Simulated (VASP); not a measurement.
# LiMg14Sn (P-6m2) in VASP: electric field gradients with r2SCAN

Aim: the electric field gradients of LiMg14Sn with r2SCAN.

All numbers are computed with VASP 6.6.1; they aren't measurements. Logs are shortened: lines on timing, memory, paths and dates and some standing lists are left out, and cuts for length are marked.

### 1 The cell of the first run

The structure is hexagonal, space group P-6m2 (No. 187). Conventional cell: a = 6.317 Å, b = 6.317 Å, c = 10.499 Å, α = 90.00°, β = 90.00°, γ = 120.00°. Li (site symmetry -6m2) has 12 Mg at 3.16 to 3.18 Å within 4.2 Å. Within 4.1 Å of Mg (site symmetry mm2) lie 10 Mg at 3.15 to 3.21 Å and 2 Sn at 3.16 Å. Mg (site symmetry mm2) has 10 Mg at 3.15 to 3.19 Å and 2 Li at 3.16 Å within 4.1 Å. Within 4.2 Å of Mg (site symmetry m) lie 10 Mg at 3.16 to 3.21 Å and 1 Li at 3.18 Å and 1 Sn at 3.21 Å. Within 4.2 Å of Mg (site symmetry 3m) lie 12 Mg at 3.16 to 3.20 Å. Within 4.2 Å of Sn (site symmetry -6m2) lie 12 Mg at 3.16 to 3.21 Å.

### 2 Electric field gradients, r2SCAN

POSCAR reads:

```
LiMg14Sn
1.0
    6.3169813485      0.0000000000      0.0000000000
   -3.1584906742      5.4706663230      0.0000000000
    0.0000000000      0.0000000000     10.4988192500
Li Mg Sn
1 14 1
Direct
    0.0000000000      0.0000000000      0.5000000000
    0.9991927800      0.4995963900      0.0000000000
    0.0008786200      0.5004393100      0.5000000000
    0.5004036100      0.0008072200      0.0000000000
    0.4995606900      0.9991213800      0.5000000000
    0.5004036100      0.4995963900      0.0000000000
    0.4995606900      0.5004393100      0.5000000000
    0.1665495900      0.8334504100      0.2515607400
    0.1665495900      0.8334504100      0.7484392600
    0.1665495900      0.3330991800      0.2515607400
    0.1665495900      0.3330991800      0.7484392600
    0.6669008200      0.8334504100      0.2515607400
    0.6669008200      0.8334504100      0.7484392600
    0.6666666667      0.3333333333      0.2508686600
    0.6666666667      0.3333333333      0.7491313400
    0.0000000000      0.0000000000      0.0000000000
```

INCAR.step1 reads:

```
ALGO = Normal ; EDIFF = 1E-4
ENCUT = 520 ; GGA = PE
ISMEAR = -1 ; LASPH = True
LCHARG = False ; LREAL = Auto
LWAVE = True ; NBANDS = 36
NELM = 100 ; PREC = Accurate
SIGMA = 0.05
```

INCAR.step2 reads:

```
ALGO = Normal ; EDIFF = 1E-8
ENCUT = 520 ; ISIF = 2
ISMEAR = -1 ; ISTART = 1
LASPH = True ; LCHARG = False
LEFG = True ; LMIXTAU = True
LREAL = Auto ; LWAVE = False
METAGGA = R2SCAN ; NBANDS = 36
NELM = 100 ; PREC = Accurate
SIGMA = 0.05
```

KPOINTS reads:

```
k-points
0
Gamma
  6 6 3
```

Potentials or basis: VASP PAW PBE potentials, release 64 (Li_sv, Mg, Sn_d).

The run is started by

```
cat potpaw_PBE.64/Li_sv/POTCAR potpaw_PBE.64/Mg/POTCAR potpaw_PBE.64/Sn_d/POTCAR > POTCAR
cp INCAR.step1 INCAR
mpirun -np 1 vasp_std > vasp.out
cp INCAR.step2 INCAR
mpirun -np 1 vasp_std > vasp.out
```

OUTCAR:

```text
EDIFF = 1E-8
   ENCUT = 520
   ISIF = 2
   ISMEAR = -1
   ISTART = 1
   LASPH = True
   LREAL = Auto
   METAGGA = R2SCAN
   NELM = 100
   PREC = Accurate

 ion  position               nearest neighbor table
   1  0.000  0.000  0.500-
   2  0.999  0.500  0.000-   4 3.15   6 3.15  16 3.16  16 3.16   4 3.17   6 3.17  15 3.20  14 3.20
                             9 3.21   8 3.21  11 3.21  10 3.21
   3  0.001  0.500  0.500-   5 3.15   7 3.15   5 3.17   7 3.17   8 3.18   9 3.18  10 3.18  11 3.18
                            14 3.19  15 3.19
   4  0.500  0.001  0.000-   6 3.15   2 3.15  16 3.16  16 3.16   6 3.17   2 3.17  14 3.20  15 3.20
                            12 3.21  13 3.21   8 3.21   9 3.21
   5  0.500  0.999  0.500-   7 3.15   3 3.15   7 3.17   3 3.17  12 3.18  13 3.18   8 3.18   9 3.18
                            14 3.19  15 3.19
   6  0.500  0.500  0.000-   4 3.15   2 3.15  16 3.16  16 3.16   4 3.17   2 3.17  14 3.20  15 3.20
                            12 3.21  13 3.21  10 3.21  11 3.21
   7  0.500  0.500  0.500-   5 3.15   3 3.15   5 3.17   3 3.17  13 3.18  12 3.18  11 3.18  10 3.18
                            15 3.19  14 3.19
   8  0.167  0.833  0.252-  10 3.16  12 3.16  14 3.16  14 3.16  10 3.16  12 3.16   3 3.18   5 3.18
                            16 3.21   2 3.21   4 3.21
   9  0.167  0.833  0.748-  11 3.16  13 3.16  15 3.16  15 3.16  11 3.16  13 3.16   3 3.18   5 3.18
                            16 3.21   2 3.21   4 3.21
  10  0.167  0.333  0.252-   8 3.16  12 3.16  14 3.16  14 3.16   8 3.16  12 3.16   3 3.18   7 3.18
                            16 3.21   2 3.21   6 3.21
  11  0.167  0.333  0.748-   9 3.16  13 3.16  15 3.16  15 3.16   9 3.16  13 3.16   3 3.18   7 3.18
                            16 3.21   2 3.21   6 3.21
  12  0.667  0.833  0.252-  10 3.16   8 3.16  14 3.16  14 3.16  10 3.16   8 3.16   7 3.18   5 3.18
                            16 3.21   6 3.21   4 3.21
  13  0.667  0.833  0.748-  11 3.16   9 3.16  15 3.16  15 3.16  11 3.16   9 3.16   7 3.18   5 3.18
                            16 3.21   6 3.21   4 3.21
  14  0.667  0.333  0.251-  12 3.16  10 3.16   8 3.16   8 3.16  12 3.16  10 3.16   5 3.19   3 3.19
                             7 3.19   4 3.20   2 3.20   6 3.20
  15  0.667  0.333  0.749-  13 3.16  11 3.16   9 3.16   9 3.16  13 3.16  11 3.16   5 3.19   3 3.19
                             7 3.19   4 3.20   2 3.20   6 3.20
  16  0.000  0.000  0.000-   2 3.16   2 3.16   6 3.16   6 3.16   4 3.16   4 3.16  10 3.21  11 3.21
                             8 3.21   9 3.21  12 3.21  13 3.21

  LATTYP: Found a hexagonal cell.
 ALAT       =     6.3169813485
 C/A-ratio  =     1.6619994062

  Lattice vectors:

 A1 = (   6.3169813485,   0.0000000000,   0.0000000000)
 A2 = (  -3.1584906742,   5.4706663230,   0.0000000000)
 A3 = (   0.0000000000,   0.0000000000,  10.4988192500)

Analysis of symmetry for initial positions (statically):
=====================================================================
 Subroutine PRICEL returns:
 Original cell was already a primitive cell.

 Routine SETGRP: Setting up the symmetry group for a
 hexagonal supercell.

 Subroutine GETGRP returns: Found 12 space group operations
 (whereof 12 operations were pure point group operations)
 out of a pool of 24 trial point group operations.

The static configuration has the point symmetry D_3h.

Analysis of symmetry for dynamics (positions and initial velocities):
=====================================================================
 Subroutine PRICEL returns:
 Original cell was already a primitive cell.

 Routine SETGRP: Setting up the symmetry group for a
 hexagonal supercell.

 Subroutine GETGRP returns: Found 12 space group operations
 (whereof 12 operations were pure point group operations)
 out of a pool of 24 trial point group operations.

The dynamic configuration has the point symmetry D_3h.

 Subroutine INISYM returns: Found 12 space group operations
 (whereof 12 operations are pure point group operations),
 and found     1 'primitive' translations

----------------------------------------------------------------------------------------

                                     Primitive cell

  volume of cell :     362.8192

  direct lattice vectors                    reciprocal lattice vectors
     6.316981348  0.000000000  0.000000000     0.158303459  0.091396545  0.000000000
    -3.158490674  5.470666323  0.000000000     0.000000000  0.182793090  0.000000000
     0.000000000  0.000000000 10.498819250     0.000000000  0.000000000  0.095248806

  length of vectors
[... 117 lines left out ...]
   IMIX   =      4    mixing-type and parameters
     AMIX     =   0.40;   BMIX     =  1.00
     AMIX_MAG =   1.60;   BMIX_MAG =  1.00
  volume/ion in A,a.u.               =      22.68       153.03
  Fermi-wavevector in a.u.,A,eV,Ry     =   0.816424  1.542817  9.068930  0.666548
  Thomas-Fermi vector in A             =   1.926689
   LORBIT       =      0    0 simple, 1 ext, 2 COOP (PROOUT), +10 PAW based schemes
   METAGGA = R2SCAN    functional components
   LHFCALC =     F    Hartree Fock is set to
   AEXX    =    0.0000 exact exchange contribution
   IVDW    =     0    specifies the selected vdW correction
   LEPSILON=     F    determine dielectric tensor
   LRPA    =     F    only Hartree local field effects (RPA)
 non-spin polarized calculation
  energy-cutoff  :      520.00
  volume of cell :      362.82
 maximum number of plane-waves:      9795
 NGX is ok and might be reduce to    48
   NGX = 23   NGY = 23   NGZ = 39

 number of electron      45.0000005 magnetization

 Free energy of the ion-electron system (eV)
  ---------------------------------------------------
  ext. energy  EPLUGINS =         0.00000000
  ---------------------------------------------------
  free energy    TOTEN  =       -85.69743835 eV

  energy without entropy =      -85.64540581  energy(sigma->0) =      -85.67142208

 E-fermi :   3.0519     XC(G=0):  -9.1821

 val. band max:        3.0343439689   @ k =   0.3333   0.0000   0.3333
 cond. band min:       3.0522110167   @ k =   0.1667   0.0000   0.3333
 fundamental gap:      0.0178670477
 Fermi energy:         3.0519443754

 k-point     1 :       0.0000    0.0000    0.0000
  band No.  band energies     occupation
      1     -45.0307      2.00000
      2     -18.9076      2.00000
      3     -18.8960      2.00000
      4     -18.8960      2.00000
      5     -18.8954      2.00000
      6     -18.8953      2.00000
[... 507 lines left out ...]
     33       6.5026      0.00000
     34       6.7993      0.00000
 [bands above 34 left out]

------------------------ aborting loop because EDIFF is reached ----------------------------------------

  FORCE on cell =-STRESS in cart. coord.  units (eV):
  Direction    XX          YY          ZZ          XY          YZ          ZX
  --------------------------------------------------------------------------------------
  -------------------------------------------------------------------------------------
  Total       -0.6089514     -0.6089514     -4.2867856     -0.0000000      0.0000000      0.0000000
  in kB       -2.6890752     -2.6890752    -18.9300634     -0.0000000      0.0000000      0.0000000
  external PRESSURE =      -8.1027379 kB  Pullay stress =       0.0000000 kB

 VOLUME and BASIS-vectors are now :
 -----------------------------------------------------------------------------
  energy-cutoff  :      520.00
  volume of cell :      362.82
      direct lattice vectors                 reciprocal lattice vectors
     6.316981348  0.000000000  0.000000000     0.158303459  0.091396545  0.000000000
    -3.158490674  5.470666323  0.000000000     0.000000000  0.182793090  0.000000000
     0.000000000  0.000000000 10.498819250     0.000000000  0.000000000  0.095248806

 POSITION                                       TOTAL-FORCE (eV/Angst)
 -----------------------------------------------------------------------------------
      0.00000      0.00000      5.24941        -0.000000      0.000000      0.000000
      4.73391      2.73313      0.00000        -0.027415     -0.015828      0.000000
     -1.57508      2.73774      5.24941        -0.011236     -0.006487      0.000000
      3.15849      0.00442      0.00000         0.000000      0.031657      0.000000
      0.00000      5.46586      5.24941         0.000000      0.012974     -0.000000
      1.58307      2.73313      0.00000         0.027415     -0.015828      0.000000
[... 8 lines left out ...]
      3.15849      1.82356      7.86499        -0.000000      0.000000     -0.008017
      0.00000      0.00000      0.00000        -0.000000      0.000000      0.000000
 -----------------------------------------------------------------------------------
    total drift:                               -0.000017      0.000010     -0.000000

  FREE ENERGIE OF THE ION-ELECTRON SYSTEM (eV)
  ---------------------------------------------------
  free  energy   TOTEN  =       -85.6974383520 eV

  energy  without entropy=      -85.6454058085  energy(sigma->0) =      -85.67142208

 Electric field gradients (V/A^2)
---------------------------------------------------------------------
 ion       V_xx      V_yy      V_zz      V_xy      V_xz      V_yz
---------------------------------------------------------------------
   1      -0.003    -0.009     0.011    -0.005     0.000     0.000
   2      -0.916     1.977    -1.061    -2.504     0.000     0.000
   3      -1.610     0.283     1.327    -1.637     0.000    -0.000
   4       3.422    -2.361    -1.061     0.001     0.000     0.000
   5       1.228    -2.554     1.327     0.001    -0.000     0.000
   6      -0.916     1.976    -1.061     2.505    -0.000    -0.000
[... 8 lines left out ...]
  15      -0.836    -0.836     1.672    -0.000    -0.000     0.000
  16     -18.661   -18.665    37.326    -0.003     0.000    -0.000
---------------------------------------------------------------------

 Electric field gradients after diagonalization (V/A^2)
 (convention: |V_zz| > |V_xx| > |V_yy|)
----------------------------------------------------------------------
 ion       V_xx      V_yy      V_zz     asymmetry (V_yy - V_xx)/ V_zz
----------------------------------------------------------------------
   1       0.011     0.001    -0.012       0.897
   2      -2.361    -1.061     3.422       0.380
   3       1.327     1.228    -2.554       0.039
   4      -2.361    -1.061     3.422       0.380
   5       1.327     1.228    -2.554       0.039
   6      -2.362    -1.061     3.423       0.380
[... 8 lines left out ...]
  15      -0.836    -0.836     1.672       0.000
  16     -18.667   -18.659    37.326       0.000
----------------------------------------------------------------------

           NMR quadrupolar parameters

 Cq : quadrupolar parameter    Cq=e*Q*V_zz/h
 eta: asymmetry parameters     (V_yy - V_xx)/ V_zz
 Q  : nuclear electric quadrupole moment in mb (millibarn)
----------------------------------------------------------------------
 ion       Cq(MHz)       eta       Q (mb)
----------------------------------------------------------------------
   1      -0.000       0.897       1.000
   2       0.008       0.380       1.000
   3      -0.006       0.039       1.000
   4       0.008       0.380       1.000
   5      -0.006       0.039       1.000
   6       0.008       0.380       1.000
[... 8 lines left out ...]
  15       0.004       0.000       1.000
  16       0.090       0.000       1.000
----------------------------------------------------------------------
```

Run time: 37 min. Hardware: 1 thread of Intel Xeon Platinum 8259CL at 2.50GHz (Skylake/Cascade Lake), shared host; peak memory 0.55 GiB.

What came out:

```yaml
Free_energy: -85.6974 eV
Largest_force: 0.040 eV/Å
Band_gap_on_the_k_mesh: zero (an odd number of electrons rules out a gap without spin polarisation)
Largest_electric_field_gradient_by_atom: Li -0.0; Mg +3.4, -2.6, +3.7, +1.7 (each value once); Sn +37.3 V/Å²
```

Forces on the atoms (eV/Å):
```
Li   0.000  0.000  0.000
Mg  -0.027 -0.016  0.000
Mg  -0.011 -0.006  0.000
Mg   0.000  0.032  0.000
Mg   0.000  0.013  0.000
Mg   0.027 -0.016  0.000
Mg   0.011 -0.006  0.000
Mg   0.017 -0.010 -0.036
Mg   0.017 -0.010  0.036
Mg   0.000  0.019 -0.036
Mg   0.000  0.019  0.036
Mg  -0.017 -0.010 -0.036
Mg  -0.017 -0.010  0.036
Mg   0.000  0.000  0.008
Mg   0.000  0.000 -0.008
Sn   0.000  0.000  0.000
```

Electric field gradients, principal values (V/Å²):
```tsv
atom	least	middle	greatest (by size)
1 Li	0.001	0.011	-0.012
2 Mg	-1.061	-2.361	3.422
3 Mg	1.228	1.327	-2.554
4 Mg	-1.061	-2.361	3.422
5 Mg	1.228	1.327	-2.554
6 Mg	-1.061	-2.362	3.423
7 Mg	1.227	1.328	-2.555
8 Mg	-0.493	-3.219	3.712
9 Mg	-0.493	-3.219	3.712
10 Mg	-0.493	-3.219	3.712
11 Mg	-0.493	-3.219	3.712
12 Mg	-0.493	-3.219	3.712
13 Mg	-0.493	-3.219	3.712
14 Mg	-0.836	-0.836	1.672
15 Mg	-0.836	-0.836	1.672
16 Sn	-18.659	-18.667	37.326
```

Caveat: the cutoff is under 1.25 times the usual one of these potentials, so pressure, stress and relaxed cells hold a basis-set (Pulay) error; without QUAD_EFG the Cq values of the log hold for a quadrupole moment of 1 mb, not for the nuclei; the PAW data sets were made with another functional, which shifts forces and pressure a little; spin-orbit coupling is left out, which moves the levels of the heavy elements.
